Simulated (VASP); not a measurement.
# ZrAg2 (I4/mmm) in VASP: further runs

The runs below take ZrAg2 through single point, with PBEsol.

Program: VASP 6.6.1. These are calculated values, not measurements. Logs are shortened: lines on timing, memory, paths and dates and some standing lists are left out, and cuts for length are marked.

### 1 The undisturbed crystal

The structure is tetragonal, space group I4/mmm (No. 139). Conventional cell: a = 3.512 Å, b = 3.512 Å, c = 8.900 Å, α = 90.00°, β = 90.00°, γ = 90.00°. Zr (site symmetry 4/mmm) is surrounded by 10 Ag at 2.92 Å. Ag (site symmetry 4mm) has 5 Ag at 2.84 to 3.07 Å and 5 Zr at 2.92 Å as nearest neighbours.

The cell comes from a database or a generator and needn't be the stable form of this composition.

### 2 Single point, PBEsol (shear of c along a, cell held, atoms relaxed: +4.0 %)

File INCAR:

```
SYSTEM = ZrAg2
ALGO = Normal ; EDIFF = 1E-6
ENCUT = 520 ; GGA = PS
ISIF = 2 ; ISMEAR = 0
LASPH = .TRUE. ; LCHARG = .TRUE.
LELF = .TRUE. ; LREAL = .FALSE.
LVHAR = .TRUE. ; LWAVE = .FALSE.
NBANDS = 43 ; NELM = 100
PREC = Accurate ; SIGMA = 0.1
```

File KPOINTS:

```
k-points
0
G
  10 10 4
  0 0 0
```

File POSCAR:

```
ZrAg2
1.0
    3.5117110299      0.0000000000      0.0000000000
    0.0000000000      3.5117110299      0.0000000000
    0.3560124453      0.0000000000      8.9003111316
Zr Ag
2 4
Direct
    0.0000000000      0.0000000000      0.0000000000
    0.5000000000      0.5000000000      0.5000000000
    0.5004656151      0.5000000000      0.1722354407
   -0.0004656151      0.0000000000      0.3277645593
    0.0004656151      0.0000000000      0.6722354407
    0.4995343849      0.5000000000      0.8277645593
```

Potentials or basis: VASP PAW PBE potentials, release 64 (Zr_sv, Ag).

Launch:

```
> cat potpaw_PBE.64/Zr_sv/POTCAR potpaw_PBE.64/Ag/POTCAR > POTCAR
> mpirun -np 1 vasp_std > vasp.out
```

OUTCAR:

```text
SYSTEM = ZrAg2
   EDIFF = 1E-6
   ENCUT = 520
   GGA = PS
   ISIF = 2
   ISMEAR = 0
   LASPH = .TRUE.
   LREAL = .FALSE.
   NELM = 100
   PREC = Accurate

 ion  position               nearest neighbor table
   1  0.000  0.000  0.000-   3 2.88   6 2.88   3 2.88   6 2.88   5 2.92   4 2.92   3 2.96   3 2.96
                             6 2.96   6 2.96
   2  0.500  0.500  0.500-   4 2.88   5 2.88   4 2.88   5 2.88   3 2.92   6 2.92   5 2.96   5 2.96
                             4 2.96   4 2.96
   3  0.500  0.500  0.172-   4 2.81   4 2.81   4 2.88   4 2.88   1 2.88   1 2.88   2 2.92   1 2.96
                             1 2.96   6 3.07
   4  1.000  0.000  0.328-   3 2.81   3 2.81   3 2.88   3 2.88   2 2.88   2 2.88   1 2.92   2 2.96
                             2 2.96   5 3.07
   5  0.000  0.000  0.672-   6 2.81   6 2.81   6 2.88   6 2.88   2 2.88   2 2.88   1 2.92   2 2.96
                             2 2.96   4 3.07
   6  0.500  0.500  0.828-   5 2.81   5 2.81   5 2.88   5 2.88   1 2.88   1 2.88   2 2.92   1 2.96
                             1 2.96   3 3.07

  LATTYP: Found a simple monoclinic cell.
 ALAT       =     3.5117110299
 B/A-ratio  =     1.0000000000
 C/A-ratio  =     2.5364924559
 COS(beta)  =    -0.0399680384

  Lattice vectors:

 A1 = (   3.5117110299,   0.0000000000,   0.0000000000)
 A2 = (   0.0000000000,  -3.5117110299,   0.0000000000)
 A3 = (  -0.3560124453,   0.0000000000,  -8.9003111316)

Analysis of symmetry for initial positions (statically):
=====================================================================
 Subroutine PRICEL returns following result:

  LATTYP: Found a base centered monoclinic cell.
 ALAT       =     9.4431971173
 B/A-ratio  =     0.3718773405
 C/A-ratio  =     0.3718773405
 COS(beta)  =    -0.3341769260

  Lattice vectors:

 A1 = (  -1.5778492923,   1.7558555149,   4.4501555658)
 A2 = (  -1.5778492923,  -1.7558555149,   4.4501555658)
 A3 = (   3.5117110299,   0.0000000000,  -0.0000000000)

   2 primitive cells build up your supercell.

 Routine SETGRP: Setting up the symmetry group for a
 simple monoclinic supercell.

 Subroutine GETGRP returns: Found  4 space group operations
 (whereof  4 operations were pure point group operations)
 out of a pool of  4 trial point group operations.

The static configuration has the point symmetry C_2h.

Analysis of symmetry for dynamics (positions and initial velocities):
=====================================================================
 Subroutine PRICEL returns following result:

  LATTYP: Found a base centered monoclinic cell.
 ALAT       =     9.4431971173
 B/A-ratio  =     0.3718773405
 C/A-ratio  =     0.3718773405
 COS(beta)  =    -0.3341769260

  Lattice vectors:

 A1 = (  -1.5778492923,   1.7558555149,   4.4501555658)
 A2 = (  -1.5778492923,  -1.7558555149,   4.4501555658)
 A3 = (   3.5117110299,   0.0000000000,  -0.0000000000)

   2 primitive cells build up your supercell.

 Routine SETGRP: Setting up the symmetry group for a
 simple monoclinic supercell.

 Subroutine GETGRP returns: Found  4 space group operations
 (whereof  4 operations were pure point group operations)
 out of a pool of  4 trial point group operations.

The dynamic configuration has the point symmetry C_2h.

 Subroutine INISYM returns: Found  4 space group operations
 (whereof  4 operations are pure point group operations),
 and found     2 'primitive' translations

----------------------------------------------------------------------------------------

                                     Primitive cell

  volume of cell :      54.8798

  direct lattice vectors                    reciprocal lattice vectors
    -1.577849292  1.755855515  4.450155566     0.000000000  0.284761471  0.112355623
    -1.577849292 -1.755855515  4.450155566     0.000000000 -0.284761471  0.112355623
     3.511711030  0.000000000 -0.000000000     0.284761471  0.000000000  0.100965164

  length of vectors
     5.037511443  5.037511443  3.511711030     0.306125598  0.306125598  0.302130866

  position of ions in fractional coordinates (direct lattice)
     0.000000000  0.000000000  0.000000000
     0.672235441  0.672235441  0.672701056
     0.327764559  0.327764559  0.327298944

  ion indices of the primitive-cell ions
   primitive index   ion index
                 1           1
                 2           5
                 3           4

----------------------------------------------------------------------------------------

 KPOINTS: k-points

Automatic generation of k-mesh.
 Grid dimensions read from file:
 generate k-points for:   10   10    4

 Generating k-lattice:

  Cartesian coordinates                     Fractional coordinates (reciprocal lattice)
     0.028476147  0.000000000 -0.001139046     0.100000000  0.000000000  0.000000000
     0.000000000  0.028476147  0.000000000     0.000000000  0.100000000  0.000000000
     0.000000000  0.000000000  0.028088906     0.000000000  0.000000000  0.250000000

  Length of vectors
     0.028498919  0.028476147  0.028088906

  Shift w.r.t. Gamma in fractional coordinates (k-lattice)
     0.000000000  0.000000000  0.000000000

 Subroutine IBZKPT returns following result:
 ===========================================

 Found    132 irreducible k-points:

 Following reciprocal coordinates:
            Coordinates               Weight
  0.000000  0.000000  0.000000      1.000000
  0.100000  0.000000  0.000000      2.000000
  0.200000  0.000000  0.000000      2.000000
  0.300000  0.000000  0.000000      2.000000
  0.400000  0.000000  0.000000      2.000000
  0.500000  0.000000  0.000000      1.000000
[... 16 lines left out ...]
  0.400000  0.300000  0.000000      4.000000
  0.500000  0.300000  0.000000      2.000000
 [... further k-points ...]
   k-points           NKPTS =    132   k-points in BZ     NKDIM =    132   number of bands    NBANDS=     43
   number of dos      NEDOS =    301   number of ions     NIONS =      6
   total plane-waves  NPLWV =  54880
   dimension x,y,z NGX =    28 NGY =   28 NGZ =   70
   dimension x,y,z NGXF=    56 NGYF=   56 NGZF=  140
   ions per type =               2   4
   NGX,Y,Z   is equivalent  to a cutoff of  13.26, 13.26, 13.06 a.u.
   NGXF,Y,Z  is equivalent  to a cutoff of  26.51, 26.51, 26.13 a.u.
 SYSTEM =  ZrAg2
   PREC   = accura    normal or accurate (medium, high low for compatibility)
   ISTART =      0    job   : 0-new  1-cont  2-samecut
   ICHARG =      2    charge: 1-file 2-atom 10-const
   ISPIN  =      1    spin polarized calculation?
   LNONCOLLINEAR =      F non collinear calculations
   LSORBIT =      F    spin-orbit coupling
   LASPH  =      T    aspherical Exc in radial PAW
   ENCUT  =  520.0 eV  38.22 Ry    6.18 a.u.   6.53  6.53 16.56*2*pi/ulx,y,z
   NELM   =    100;   NELMIN=  2; NELMDL= -5     # of ELM steps
   EDIFF  = 0.1E-05   stopping-criterion for ELM
   LREAL  =      F    real-space projection
   EDIFFG = 0.1E-04   stopping-criterion for IOM
   NSW    =      0    number of steps for IOM
   IBRION =     -1    ionic relax: 0-MD 1-quasi-New 2-CG
   NFREE  =      0    steps in history (QN), initial steepest desc. (CG)
   ISIF   =      2    stress and relaxation
   ISYM   =      2    0-nonsym 1-usesym 2-fastsym
   POTIM  = 0.5000    time-step for ionic-motion
   TEBEG  =    0.0;   TEEND  =   0.0 temperature during run
   PSTRESS=    0.0 pullay stress
   NELECT =      68.0000    total number of electrons
   NUPDOWN=      -1.0000    fix difference up-down
   EMIN   =  10.00;   EMAX   =-10.00  energy-range for DOS
   EFERMI =   0.00;   METHOD = LEGACY
   ISMEAR =     0;   SIGMA  =   0.10  broadening in eV -4-tet -1-fermi 0-gaus
   EFERMI_NEDOS =   21; number of points for ismear=-14 and -15
   IALGO  =     38    algorithm
   IMIX   =      4    mixing-type and parameters
     AMIX     =   0.40;   BMIX     =  1.00
     AMIX_MAG =   1.60;   BMIX_MAG =  1.00
  volume/ion in A,a.u.               =      18.29       123.45
  Fermi-wavevector in a.u.,A,eV,Ry     =   1.395608  2.637317 26.500376  1.947723
  Thomas-Fermi vector in A             =   2.519044
   LORBIT       =      0    0 simple, 1 ext, 2 COOP (PROOUT), +10 PAW based schemes
   GGA     = PS    functional components
   LHFCALC =     F    Hartree Fock is set to
   AEXX    =    0.0000 exact exchange contribution
   IVDW    =     0    specifies the selected vdW correction
   LEPSILON=     F    determine dielectric tensor
   LRPA    =     F    only Hartree local field effects (RPA)
 non-spin polarized calculation
 Gauss-broadening in eV      SIGMA  =   0.10
  energy-cutoff  :      520.00
  volume of cell :      109.76
 maximum number of plane-waves:      2988
 NGX is ok and might be reduce to    28
   NGX = 13   NGY = 13   NGZ = 33

 number of electron      67.9999991 magnetization

 Free energy of the ion-electron system (eV)
  ---------------------------------------------------
  ext. energy  EPLUGINS =         0.00000000
  ---------------------------------------------------
  free energy    TOTEN  =       -31.94724852 eV

  energy without entropy =      -31.93222082  energy(sigma->0) =      -31.93973467

 E-fermi :   9.5227     XC(G=0): -12.1876

 val. band max:        9.5181549598   @ k =   0.3000   0.3000   0.0000
 cond. band min:       9.5251055865   @ k =   0.4000   0.0000   0.0000
 fundamental gap:      0.0069506267
 Fermi energy:         9.5226637719

 k-point     1 :       0.0000    0.0000    0.0000
  band No.  band energies     occupation
      1     -39.8301      2.00000
      2     -39.8293      2.00000
      3     -18.0144      2.00000
      4     -18.0014      2.00000
      5     -17.7333      2.00000
      6     -17.7318      2.00000
[... 35 lines left out ...]
     42      12.3387      0.00000
     43      14.5184      0.00000

 k-point     2 :       0.1000    0.0000    0.0000
  band No.  band energies     occupation
      1     -39.8286      2.00000
      2     -39.8279      2.00000
      3     -18.0114      2.00000
      4     -17.9991      2.00000
      5     -17.7526      2.00000
      6     -17.7509      2.00000
[... 35 lines left out ...]
     42      12.2621      0.00000
     43      13.9723      0.00000

 k-point     3 :       0.2000    0.0000    0.0000
  band No.  band energies     occupation
      1     -39.8247      2.00000
      2     -39.8241      2.00000
      3     -18.0035      2.00000
      4     -17.9932      2.00000
      5     -17.8096      2.00000
      6     -17.8080      2.00000
[... 35 lines left out ...]
     42      12.6331      0.00000
     43      13.0713      0.00000

 k-point     4 :       0.3000    0.0000    0.0000
  band No.  band energies     occupation
      1     -39.8199      2.00000
      2     -39.8195      2.00000
      3     -17.9936      2.00000
      4     -17.9863      2.00000
      5     -17.8789      2.00000
      6     -17.8776      2.00000
[... 863 lines left out ...]
     42      13.1346      0.00000
     43      13.1974      0.00000

 k-point    23 :       0.4000    0.3000    0.0000
  band No.  band energies     occupation
      1     -39.8064      2.00000
      2     -39.8062      2.00000
      3     -17.9724      2.00000
      4     -17.9702      2.00000
      5     -17.9158      2.00000
      6     -17.9156      2.00000
[... 35 lines left out ...]
     42      12.8447      0.00000
     43      13.1587      0.00000

 k-point    24 :       0.5000    0.3000    0.0000
  band No.  band energies     occupation
      1     -39.8049      2.00000
      2     -39.8049      2.00000
      3     -17.9701      2.00000
      4     -17.9701      2.00000
      5     -17.9354      2.00000
      6     -17.9354      2.00000
[... 35 lines left out ...]
     42      12.8021      0.00000
     43      13.8414      0.00000

 [... further k-points ...]
[... 5 lines left out ...]
  --------------------------------------------------------------------------------------
  -------------------------------------------------------------------------------------
  Total       -0.0896009      0.0861295      0.0266510      0.0000000      0.0000000     -1.7069203
  in kB       -1.3079168      1.2572450      0.3890284      0.0000000      0.0000000    -24.9161587
  external PRESSURE =       0.1127855 kB  Pullay stress =       0.0000000 kB

 VOLUME and BASIS-vectors are now :
 -----------------------------------------------------------------------------
  energy-cutoff  :      520.00
  volume of cell :      109.76
      direct lattice vectors                 reciprocal lattice vectors
     3.511711030  0.000000000  0.000000000     0.284761471  0.000000000 -0.011390459
     0.000000000  3.511711030  0.000000000     0.000000000  0.284761471  0.000000000
     0.356012445  0.000000000  8.900311132     0.000000000  0.000000000  0.112355623

 POSITION                                       TOTAL-FORCE (eV/Angst)
 -----------------------------------------------------------------------------------
      0.00000      0.00000      0.00000        -0.000000      0.000000     -0.000000
      1.93386      1.75586      4.45016         0.000000      0.000000     -0.000000
      1.81881      1.75586      1.53295        -0.004979     -0.000000      0.010765
      3.62676      0.00000      2.91721         0.004979      0.000000     -0.010765
      0.24096      0.00000      5.98310        -0.004979      0.000000      0.010765
      2.04891      1.75586      7.36736         0.004979      0.000000     -0.010765
 -----------------------------------------------------------------------------------
    total drift:                                0.000000     -0.000000      0.000000

  FREE ENERGIE OF THE ION-ELECTRON SYSTEM (eV)
  ---------------------------------------------------
  free  energy   TOTEN  =       -31.9472485189 eV

  energy  without entropy=      -31.9322208248  energy(sigma->0) =      -31.93973467
```

Run time: 3.7 min. Hardware: 1 thread of Intel Xeon 6975P-C (Granite Rapids), shared host; peak memory 0.58 GiB.

Results:

```yaml
Free_energy: -31.9472 eV
Pressure: 0.0 GPa
Largest_force: 0.012 eV/Å
Band_gap_on_the_k_mesh: none (metal or under the smearing width)
```

Forces in eV/Å, atoms in the order of the input:
```
Zr   0.000  0.000  0.000
Zr   0.000  0.000  0.000
Ag  -0.005  0.000  0.011
Ag   0.005  0.000 -0.011
Ag  -0.005  0.000  0.011
Ag   0.005  0.000 -0.011
```

Levels at points of the mesh, in eV from the Fermi level:
```tsv
k point	band 30	band 31	band 32	band 33	band 34	band 35	band 36	band 37	band 38	band 39
(0.00, 0.00, 0.00)	-4.19	-3.83	-1.84	-0.25	-0.24	0.70	0.73	1.90	2.05	2.06
(0.50, 0.00, 0.00)	-3.35	-2.36	-2.36	-0.91	-0.91	0.09	0.09	1.22	1.22	1.43
(0.00, 0.50, 0.00)	-3.35	-2.35	-2.35	-0.92	-0.92	0.11	0.11	1.17	1.17	1.44
(0.50, 0.50, 0.00)	-2.75	-2.15	-2.15	-0.64	-0.64	0.80	0.80	1.07	1.07	2.64
(0.00, 0.00, 0.50)	-4.29	-2.72	-2.72	-0.24	-0.24	1.22	1.22	1.23	1.23	2.24
(0.50, 0.00, 0.50)	-3.41	-2.45	-2.28	-0.44	-0.28	0.20	0.48	0.73	0.74	1.35
(0.00, 0.50, 0.50)	-3.50	-2.37	-2.37	-0.37	-0.37	0.47	0.47	0.61	0.61	1.41
(0.50, 0.50, 0.50)	-2.72	-1.63	-1.63	-1.63	-1.63	0.72	0.72	2.48	2.48	2.51
```

Caveat: the PAW data sets were made with another functional, which shifts forces and pressure a little.

### 3 Single point, PBEsol (shear of c along a, cell held, atoms relaxed: +2.0 %)

File INCAR:

```
SYSTEM = ZrAg2
PREC = Accurate
ENCUT = 520
EDIFF = 1E-6
ISMEAR = 0
SIGMA = 0.1
LREAL = .False.
LASPH = .True.
NELM = 100
ALGO = Normal
ISIF = 2
LWAVE = .False.
LCHARG = .False.
GGA = PS
NBANDS = 43
```

File KPOINTS:

```
Automatic mesh
0
Gamma
  10 10 4
  0 0 0
```

File POSCAR:

```
ZrAg2
1.0
    3.5117110299      0.0000000000      0.0000000000
    0.0000000000      3.5117110299      0.0000000000
    0.1780062226      0.0000000000      8.9003111316
Zr Ag
2 4
Direct
    0.0000000000      0.0000000000      0.0000000000
    0.5000000000      0.5000000000      0.5000000000
    0.5000000000      0.5000000000      0.1723394382
    0.0000000000      0.0000000000      0.3276605618
    0.0000000000      0.0000000000      0.6723394382
    0.5000000000      0.5000000000      0.8276605618
```

Potentials or basis: VASP PAW PBE potentials, release 64 (Zr_sv, Ag).

Launch:

```
> cat potpaw_PBE.64/Zr_sv/POTCAR potpaw_PBE.64/Ag/POTCAR > POTCAR
> mpirun -np 1 vasp_std > vasp.out
```

Run time: 3.9 min. Hardware: 1 thread of Intel Xeon 6975P-C (Granite Rapids), shared host; peak memory 0.58 GiB.

It converged, with:

```yaml
Free_energy: -31.9729 eV
Pressure: -0.1 GPa
Largest_force: 0.004 eV/Å
Band_gap_on_the_k_mesh: none (metal or under the smearing width)
```

Forces in eV/Å, atoms in the order of the input:
```
Zr   0.000  0.000  0.000
Zr   0.000  0.000  0.000
Ag   0.004  0.000  0.000
Ag  -0.004  0.000  0.000
Ag   0.004  0.000  0.000
Ag  -0.004  0.000  0.000
```

Stress tensor (GPa, compression positive):
```
-0.15  0.00 -1.24
 0.00 -0.08  0.00
-1.24  0.00 -0.03
```

Levels at points of the mesh, in eV from the Fermi level:
```
           k point  band 30  band 31  band 32  band 33  band 34  band 35  band 36  band 37  band 38  band 39
(0.00, 0.00, 0.00)    -4.18    -3.83    -1.85    -0.24    -0.24     0.71     0.71     1.90     2.07     2.07
(0.50, 0.00, 0.00)    -3.35    -2.35    -2.35    -0.91    -0.91     0.10     0.10     1.20     1.20     1.43
(0.00, 0.50, 0.00)    -3.35    -2.34    -2.34    -0.91    -0.91     0.11     0.11     1.19     1.19     1.43
(0.50, 0.50, 0.00)    -2.74    -2.15    -2.15    -0.64    -0.64     0.87     0.87     1.01     1.01     2.67
(0.00, 0.00, 0.50)    -4.28    -2.71    -2.71    -0.24    -0.24     1.22     1.22     1.22     1.22     2.24
(0.50, 0.00, 0.50)    -3.45    -2.41    -2.32    -0.40    -0.32     0.34     0.55     0.61     0.67     1.38
(0.00, 0.50, 0.50)    -3.49    -2.37    -2.37    -0.36    -0.36     0.47     0.47     0.61     0.61     1.41
(0.50, 0.50, 0.50)    -2.71    -1.63    -1.63    -1.63    -1.63     0.73     0.73     2.51     2.51     2.52
```

Caveat: the PAW data sets were made with another functional, which shifts forces and pressure a little.
